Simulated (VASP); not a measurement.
# VW (Cmmm) in VASP: notebook, part 2 of 2

VASP 6.6.1.

## Step 3: Relaxation of cell and atoms, PBEsol

The input, INCAR:

```
SYSTEM = VW
ALGO = Normal ; EDIFF = 1E-6
EDIFFG = -0.005 ; ENCUT = 600
GGA = PS ; IBRION = 2
ISIF = 3 ; ISMEAR = 0
LASPH = .True. ; LCHARG = .False.
LREAL = .False. ; LWAVE = .False.
NELM = 100 ; NSW = 100
PREC = Accurate ; SIGMA = 0.1
```

The input, KPOINTS:

```
k-points
0
Gamma
  16 16 10
  0 0 0
```

The input, POSCAR:

```
VW
1.0
    1.5450453300     -2.2194217362      0.0000000000
    1.5450453300      2.2194217362      0.0000000000
    0.0000000000      0.0000000000      4.2714039101
V W
1 1
Direct
    0.0000000000      0.0000000000      0.0000000000
    0.5000000000      0.5000000000      0.5000000000
```

Potentials or basis: VASP PAW PBE potentials, release 64 (V_sv, W_sv).

Launch:

```bash
cat potpaw_PBE.64/V_sv/POTCAR potpaw_PBE.64/W_sv/POTCAR > POTCAR
mpirun -np 1 vasp_std > vasp.out
```

OUTCAR:

```text
SYSTEM = VW
   EDIFF = 1E-6
   EDIFFG = -0.005
   ENCUT = 600
   GGA = PS
   IBRION = 2
   ISIF = 3
   ISMEAR = 0
   LASPH = .True.
   LREAL = .False.
   NELM = 100
   NSW = 100
   PREC = Accurate

 ion  position               nearest neighbor table
   1  0.000  0.000  0.000-   2 2.64   2 2.64   2 2.64   2 2.64   2 3.08   2 3.08   2 3.08   2 3.08

   2  0.500  0.500  0.500-   1 2.64   1 2.64   1 2.64   1 2.64   1 3.08   1 3.08   1 3.08   1 3.08

  LATTYP: Found a base centered orthorhombic cell.
 ALAT       =     3.0900906600
 B/A-ratio  =     1.4364767772
 C/A-ratio  =     1.3822908063

  Lattice vectors:

 A1 = (   1.5450453300,  -2.2194217362,   0.0000000000)
 A2 = (   1.5450453300,   2.2194217362,   0.0000000000)
 A3 = (   0.0000000000,   0.0000000000,   4.2714039101)

Analysis of symmetry for initial positions (statically):
=====================================================================
 Subroutine PRICEL returns:
 Original cell was already a primitive cell.

 Routine SETGRP: Setting up the symmetry group for a
 base centered orthorhombic supercell.

 Subroutine GETGRP returns: Found  8 space group operations
 (whereof  8 operations were pure point group operations)
 out of a pool of  8 trial point group operations.

[... 268 lines left out ...]
  energy  without entropy=      -23.5738384390  energy(sigma->0) =      -23.57799570

[... ionic steps 4 to 8 ...]

--------------------------------------- Ionic step        9  -------------------------------------------

 number of electron      26.9999998 magnetization

------------------------ aborting loop because EDIFF is reached ----------------------------------------
[... 67 lines left out ...]
--------------------------------------- Ionic step       11  -------------------------------------------

 number of electron      26.9999998 magnetization

 Free energy of the ion-electron system (eV)
  ---------------------------------------------------
  ext. energy  EPLUGINS =         0.00000000
  ---------------------------------------------------
  free energy    TOTEN  =       -23.58221595 eV

  energy without entropy =      -23.57389565  energy(sigma->0) =      -23.57805580

 E-fermi :  10.4189     XC(G=0): -13.5456

 val. band max:       10.4164306741   @ k =  -0.1250   0.0625   0.2000
 cond. band min:      10.4227044977   @ k =   0.2500   0.1875   0.1000
 fundamental gap:      0.0062738237
 Fermi energy:        10.4189462378

 k-point     1 :       0.0000    0.0000    0.0000
  band No.  band energies     occupation
      1     -62.8662      2.00000
      2     -53.0453      2.00000
      3     -27.6953      2.00000
      4     -26.9359      2.00000
      5     -26.6624      2.00000
      6     -26.4919      2.00000
[... 457 lines left out ...]
      4     -26.9503      2.00000
      5     -26.6857      2.00000
      6     -26.5075      2.00000
[... 9 lines left out ...]
     16      12.4674      0.00000
     17      12.8641      0.00000

 [... further k-points ...]

------------------------ aborting loop because EDIFF is reached ----------------------------------------

  FORCE on cell =-STRESS in cart. coord.  units (eV):
  Direction    XX          YY          ZZ          XY          YZ          ZX
  --------------------------------------------------------------------------------------
  -------------------------------------------------------------------------------------
  Total        0.0071238     -0.0073950      0.0058244     -0.0000000      0.0000000      0.0000000
  in kB        0.3973389     -0.4124649      0.3248632     -0.0000000      0.0000000      0.0000000
  external PRESSURE =       0.1032457 kB  Pullay stress =       0.0000000 kB
[... 17 lines left out ...]
  FREE ENERGIE OF THE ION-ELECTRON SYSTEM (eV)
  ---------------------------------------------------
  free  energy   TOTEN  =       -23.5822159538 eV

  energy  without entropy=      -23.5738956511  energy(sigma->0) =      -23.57805580

 reached required accuracy - stopping structural energy minimisation
```

OSZICAR:

```text
N       E                     dE             d eps       ncg     rms          rms(c)
DAV:   1     0.291860051048E+03    0.29186E+03   -0.16986E+04 14900   0.200E+03
DAV:   2    -0.141910003379E+02   -0.30605E+03   -0.30301E+03 15065   0.566E+02
DAV:   3    -0.259925007497E+02   -0.11802E+02   -0.11436E+02 19783   0.104E+02
[... 82 lines left out ...]
DAV:   4    -0.235822149933E+02    0.19490E-05   -0.13897E-05 16328   0.410E-02    0.627E-03
DAV:   5    -0.235822150947E+02   -0.10148E-06   -0.45788E-07  7583   0.106E-02
  10 F= -.23582215E+02 E0= -.23578056E+02  d E =-.354341E-05
       N       E                     dE             d eps       ncg     rms          rms(c)
DAV:   1    -0.235822162780E+02   -0.12847E-05   -0.19716E-05 15148   0.627E-02    0.109E-02
DAV:   2    -0.235822159538E+02    0.32420E-06   -0.75517E-06 15892   0.325E-02
  11 F= -.23582216E+02 E0= -.23578056E+02  d E =-.440245E-05
```

Run time: 11 min. Hardware: 1 thread of Intel Xeon Platinum 8488C (Sapphire Rapids), shared host; peak memory 0.42 GiB.

What came out:

```yaml
Free_energy: -23.5822 eV
Relaxed_volume: 14.36 Å³/atom
Relaxed_cell: a = 2.684 Å, b = 2.684 Å, c = 4.253 Å, α = 90.00°, β = 90.00°, γ = 110.31°
Space_group_after_relaxing_to_0.1_Å: Cmmm (No. 65)
Energy_gained_by_relaxing: 4.5 meV/atom
Ionic_steps: 11
Pressure_after_relaxing: 0.0 GPa
Band_gap_on_the_k_mesh: zero (an odd number of electrons rules out a gap without spin polarisation)
```

The path:
| step | energy change (eV) | largest force (eV/Å) | pressure (GPa) | volume (Å³) |
| --- | --- | --- | --- | --- |
| 1 | 0.0000 | 0.0000 | -4.92 | 29.29 |
| 2 | 0.0433 | 0.0000 | 13.33 | 27.43 |
| 3 | -0.0089 | 0.0000 | -0.08 | 28.74 |
| 4 | -0.0089 | 0.0000 | -0.02 | 28.73 |
| 5 | -0.0089 | 0.0000 | 0.08 | 28.71 |
| 6 | -0.0090 | 0.0000 | 0.12 | 28.72 |
| 7 | -0.0090 | 0.0000 | 0.12 | 28.72 |
| 8 | -0.0089 | 0.0000 | -0.27 | 28.76 |
| 9 | -0.0090 | 0.0000 | -0.10 | 28.73 |
| 10 | -0.0090 | 0.0000 | 0.02 | 28.72 |
| 11 | -0.0090 | 0.0000 | 0.01 | 28.73 |

Final structure:
```yaml
crystal:
  lattice:
    - [1.53329, -2.20255, 0.00000]
    - [1.53329, 2.20255, 0.00000]
    - [0.00000, 0.00000, 4.25289]
  atoms:
    - { symbol: V, position: [0.00000, 0.00000, 0.00000] }
    - { symbol: W, position: [0.50000, 0.50000, 0.50000] }
```

Caveat: the PAW data sets were made with another functional, which shifts forces and pressure a little; spin-orbit coupling is left out, which moves the levels of the heavy elements.

## Step 4: Single point, PBEsol

This run uses another cell than the first one, of 14.34 Å³/atom.

The input, INCAR:

```
PREC = Accurate
ENCUT = 520
EDIFF = 1E-7
ISMEAR = 0
SIGMA = 0.1
LREAL = F
LASPH = T
NELM = 100
ALGO = Fast
ISIF = 2
LWAVE = F
LCHARG = T
GGA = PS
LELF = T
LVHAR = T
NBANDS = 35
```

The input, KPOINTS:

```
regular mesh
0
Gamma
  14 10 10
```

The input, POSCAR:

```
VW
1.0
    3.0650697358      0.0000000000      0.0000000000
    0.0000000000      4.4017028140      0.0000000000
    0.0000000000      0.0000000000      4.2505564831
V W
2 2
Direct
    0.0000000000      0.0000000000      0.0000000000
    0.5000000000      0.5000000000      0.0000000000
    0.5000000000      0.0000000000      0.5000000000
    0.0000000000      0.5000000000      0.5000000000
```

Potentials or basis: VASP PAW PBE potentials, release 64 (V_sv, W_sv).

Launch:

```bash
cat potpaw_PBE.64/V_sv/POTCAR potpaw_PBE.64/W_sv/POTCAR > POTCAR
mpirun -np 1 vasp_std > vasp.out
```

OUTCAR:

```text
PREC = Accurate
   ENCUT = 520
   EDIFF = 1E-7
   ISMEAR = 0
   LREAL = F
   LASPH = T
   NELM = 100
   ISIF = 2
   GGA = PS

 ion  position               nearest neighbor table
   1  0.000  0.000  0.000-   3 2.62   3 2.62   3 2.62   3 2.62   2 2.68   2 2.68   2 2.68   2 2.68
                             4 3.06   4 3.06   4 3.06   4 3.06
   2  0.500  0.500  0.000-   4 2.62   4 2.62   4 2.62   4 2.62   1 2.68   1 2.68   1 2.68   1 2.68
                             3 3.06   3 3.06   3 3.06   3 3.06
   3  0.500  0.000  0.500-   1 2.62   1 2.62   1 2.62   1 2.62   4 2.68   4 2.68   4 2.68   4 2.68
                             2 3.06   2 3.06   2 3.06   2 3.06
   4  0.000  0.500  0.500-   2 2.62   2 2.62   2 2.62   2 2.62   3 2.68   3 2.68   3 2.68   3 2.68
                             1 3.06   1 3.06   1 3.06   1 3.06

  LATTYP: Found a simple orthorhombic cell.
 ALAT       =     3.0650697358
 B/A-ratio  =     1.3867731730
 C/A-ratio  =     1.4360856990

  Lattice vectors:

 A1 = (  -3.0650697358,   0.0000000000,   0.0000000000)
 A2 = (   0.0000000000,   0.0000000000,   4.2505564831)
 A3 = (   0.0000000000,   4.4017028140,   0.0000000000)

Analysis of symmetry for initial positions (statically):
=====================================================================
 Subroutine PRICEL returns following result:

  LATTYP: Found a base centered orthorhombic cell.
 ALAT       =     3.0650697358
 B/A-ratio  =     1.4360856990
 C/A-ratio  =     1.3867731730

  Lattice vectors:

 A1 = (   1.5325348679,  -2.2008514070,   0.0000000000)
 A2 = (   1.5325348679,   2.2008514070,   0.0000000000)
 A3 = (   0.0000000000,   0.0000000000,   4.2505564831)

   2 primitive cells build up your supercell.

 Routine SETGRP: Setting up the symmetry group for a
 simple orthorhombic supercell.

 Subroutine GETGRP returns: Found  8 space group operations
 (whereof  8 operations were pure point group operations)
 out of a pool of  8 trial point group operations.

The static configuration has the point symmetry D_2h.

Analysis of symmetry for dynamics (positions and initial velocities):
=====================================================================
 Subroutine PRICEL returns following result:

  LATTYP: Found a base centered orthorhombic cell.
 ALAT       =     3.0650697358
 B/A-ratio  =     1.4360856990
 C/A-ratio  =     1.3867731730

  Lattice vectors:

 A1 = (   1.5325348679,  -2.2008514070,   0.0000000000)
 A2 = (   1.5325348679,   2.2008514070,   0.0000000000)
 A3 = (   0.0000000000,   0.0000000000,   4.2505564831)

   2 primitive cells build up your supercell.

 Routine SETGRP: Setting up the symmetry group for a
 simple orthorhombic supercell.

 Subroutine GETGRP returns: Found  8 space group operations
 (whereof  8 operations were pure point group operations)
 out of a pool of  8 trial point group operations.

The dynamic configuration has the point symmetry D_2h.

 Subroutine INISYM returns: Found  8 space group operations
 (whereof  8 operations are pure point group operations),
 and found     2 'primitive' translations

[... 43 lines left out ...]

 Subroutine IBZKPT returns following result:
 ===========================================

 Found    288 irreducible k-points:

 Following reciprocal coordinates:
            Coordinates               Weight
  0.000000  0.000000  0.000000      1.000000
  0.071429  0.000000  0.000000      2.000000
  0.142857  0.000000  0.000000      2.000000
  0.214286  0.000000  0.000000      2.000000
  0.285714  0.000000  0.000000      2.000000
  0.357143  0.000000  0.000000      2.000000
[... 16 lines left out ...]
  0.428571  0.200000  0.000000      4.000000
  0.500000  0.200000  0.000000      2.000000
 [... further k-points ...]
   k-points           NKPTS =    288   k-points in BZ     NKDIM =    288   number of bands    NBANDS=     35
   number of dos      NEDOS =    301   number of ions     NIONS =      4
   total plane-waves  NPLWV =  27648
   dimension x,y,z NGX =    24 NGY =   36 NGZ =   32
   dimension x,y,z NGXF=    48 NGYF=   72 NGZF=   64
   ions per type =               2   2
   NGX,Y,Z   is equivalent  to a cutoff of  13.02, 13.60, 12.52 a.u.
   NGXF,Y,Z  is equivalent  to a cutoff of  26.03, 27.19, 25.03 a.u.
 SYSTEM =  unknown system
   PREC   = accura    normal or accurate (medium, high low for compatibility)
   ISTART =      0    job   : 0-new  1-cont  2-samecut
   ICHARG =      2    charge: 1-file 2-atom 10-const
   ISPIN  =      1    spin polarized calculation?
   LNONCOLLINEAR =      F non collinear calculations
   LSORBIT =      F    spin-orbit coupling
   LASPH  =      T    aspherical Exc in radial PAW
   ENCUT  =  520.0 eV  38.22 Ry    6.18 a.u.   5.70  8.18  7.90*2*pi/ulx,y,z
   NELM   =    100;   NELMIN=  2; NELMDL= -5     # of ELM steps
   EDIFF  = 0.1E-06   stopping-criterion for ELM
   LREAL  =      F    real-space projection
   EDIFFG = 0.1E-05   stopping-criterion for IOM
   NSW    =      0    number of steps for IOM
   IBRION =     -1    ionic relax: 0-MD 1-quasi-New 2-CG
   NFREE  =      0    steps in history (QN), initial steepest desc. (CG)
   ISIF   =      2    stress and relaxation
   ISYM   =      2    0-nonsym 1-usesym 2-fastsym
   POTIM  = 0.5000    time-step for ionic-motion
   TEBEG  =    0.0;   TEEND  =   0.0 temperature during run
   PSTRESS=    0.0 pullay stress
   NELECT =      54.0000    total number of electrons
   NUPDOWN=      -1.0000    fix difference up-down
   EMIN   =  10.00;   EMAX   =-10.00  energy-range for DOS
   EFERMI =   0.00;   METHOD = LEGACY
   ISMEAR =     0;   SIGMA  =   0.10  broadening in eV -4-tet -1-fermi 0-gaus
   EFERMI_NEDOS =   21; number of points for ismear=-14 and -15
   IALGO  =     68    algorithm
   IMIX   =      4    mixing-type and parameters
     AMIX     =   0.40;   BMIX     =  1.00
     AMIX_MAG =   1.60;   BMIX_MAG =  1.00
  volume/ion in A,a.u.               =      14.34        96.75
  Fermi-wavevector in a.u.,A,eV,Ry     =   1.604614  3.032280 35.032073  2.574785
  Thomas-Fermi vector in A             =   2.701090
   LORBIT       =      0    0 simple, 1 ext, 2 COOP (PROOUT), +10 PAW based schemes
   GGA     = PS    functional components
   LHFCALC =     F    Hartree Fock is set to
   AEXX    =    0.0000 exact exchange contribution
   IVDW    =     0    specifies the selected vdW correction
   LEPSILON=     F    determine dielectric tensor
   LRPA    =     F    only Hartree local field effects (RPA)
 non-spin polarized calculation
 RMM-DIIS sequential band-by-band and
 Gauss-broadening in eV      SIGMA  =   0.10
  energy-cutoff  :      520.00
  volume of cell :       57.35
 maximum number of plane-waves:      1584
 NGX is ok and might be reduce to    24
   NGX = 11   NGY = 17   NGZ = 15

 number of electron      54.0000001 magnetization

 Free energy of the ion-electron system (eV)
  ---------------------------------------------------
  ext. energy  EPLUGINS =         0.00000000
  ---------------------------------------------------
  free energy    TOTEN  =       -47.15810536 eV

  energy without entropy =      -47.14092446  energy(sigma->0) =      -47.14951491

 E-fermi :  10.4424     XC(G=0): -13.5562

 val. band max:       10.4328634667   @ k =   0.0714   0.1000   0.2000
 cond. band min:      10.4444251853   @ k =   0.0714   0.3000   0.4000
 fundamental gap:      0.0115617186
 Fermi energy:        10.4424265600

 k-point     1 :       0.0000    0.0000    0.0000
  band No.  band energies     occupation
      1     -62.8376      2.00000
      2     -62.6816      2.00000
      3     -53.0214      2.00000
      4     -52.9037      2.00000
      5     -27.8069      2.00000
      6     -27.6741      2.00000
[... 901 lines left out ...]
     34      13.6229      0.00000
     35      13.6377      0.00000

 [... further k-points ...]

------------------------ aborting loop because EDIFF is reached ----------------------------------------

  FORCE on cell =-STRESS in cart. coord.  units (eV):
  Direction    XX          YY          ZZ          XY          YZ          ZX
  --------------------------------------------------------------------------------------
  -------------------------------------------------------------------------------------
  Total        0.2848747      0.2343608      0.1746594      0.0000000      0.0000000     -0.0000000
  in kB        7.9589827      6.5476990      4.8797276      0.0000000      0.0000000     -0.0000000
  external PRESSURE =       6.4621364 kB  Pullay stress =       0.0000000 kB

 VOLUME and BASIS-vectors are now :
 -----------------------------------------------------------------------------
  energy-cutoff  :      520.00
  volume of cell :       57.35
      direct lattice vectors                 reciprocal lattice vectors
     3.065069736  0.000000000  0.000000000     0.326256851  0.000000000  0.000000000
     0.000000000  4.401702814  0.000000000     0.000000000  0.227184806  0.000000000
     0.000000000  0.000000000  4.250556483     0.000000000  0.000000000  0.235263313

 POSITION                                       TOTAL-FORCE (eV/Angst)
 -----------------------------------------------------------------------------------
      0.00000      0.00000      0.00000        -0.000000      0.000000     -0.000000
      1.53253      2.20085      0.00000         0.000000      0.000000      0.000000
      1.53253      0.00000      2.12528        -0.000000     -0.000000     -0.000000
      0.00000      2.20085      2.12528        -0.000000     -0.000000     -0.000000
 -----------------------------------------------------------------------------------
    total drift:                                0.000000     -0.000000     -0.000000

  FREE ENERGIE OF THE ION-ELECTRON SYSTEM (eV)
  ---------------------------------------------------
  free  energy   TOTEN  =       -47.1581053590 eV

  energy  without entropy=      -47.1409244646  energy(sigma->0) =      -47.14951491
```

stdout:

```text
POSCAR found type information on POSCAR V W
 POSCAR found :  2 types and       4 ions
 scaLAPACK will be used
 -----------------------------------------------------------------------------
|                                                                             |
|                                                                             |
|     You enforced a specific xc type in the INCAR file but a different       |
|     I HOPE YOU KNOW WHAT YOU ARE DOING!                                     |
|                                                                             |
 -----------------------------------------------------------------------------

 LDA part: xc-table for (Slater+PW92), standard interpolation
 POSCAR, INCAR and KPOINTS ok, starting setup
 FFT: planning ... GRIDC
 FFT: planning ... GRID_SOFT
 FFT: planning ... GRID
 WAVECAR not read
 entering main loop
WARNING in EDDRMM: call to ZHEGV failed, returncode =   8  4     33
```

Wall time 14 min (1 thread of Intel Xeon 8259CL, shared host); peak memory 0.55 GiB.

What came out:

| Property | Result |
| --- | --- |
| Free energy | -47.1581 eV |
| Pressure | 0.6 GPa |
| Band gap on the k mesh | zero (bands 27 and 28 overlap by 2.87 eV) |

Caveat: the PAW data sets were made with another functional, which shifts forces and pressure a little; spin-orbit coupling is left out, which moves the levels of the heavy elements.

## Step 5: Overview

```tsv
task	cell	k mesh	cutoff (eV)	gap on the mesh (eV)	pressure (GPa)
single point	a = 3.157, b = 4.534, c = 4.174 Å, 4 atoms, atomic positions A	14 × 10 × 10	520	none	-9.3
relaxation of cell and atoms	relaxed from a = 2.704, b = 2.704, c = 4.271 Å, angles 90.0, 90.0, 110.3°, 2 atoms, atomic positions B	16 × 16 × 10	600	none	0.0
single point	a = 3.065, b = 4.402, c = 4.251 Å, 4 atoms, atomic positions A	14 × 10 × 10	520	none	0.6
```

Alike in all rows: level PBEsol; potentials or basis VASP PAW PBE potentials, release 64 (V_sv, W_sv); no spin polarisation; smearing gaussian 0.1 eV.

Caveats: the PAW data sets were made with another functional, which shifts forces and pressure a little; spin-orbit coupling is left out, which moves the levels of the heavy elements; the stress differs along the axes, from -12 to -4 GPa (at least some runs).

Absolute energies hang on the potentials; compare differences alone.
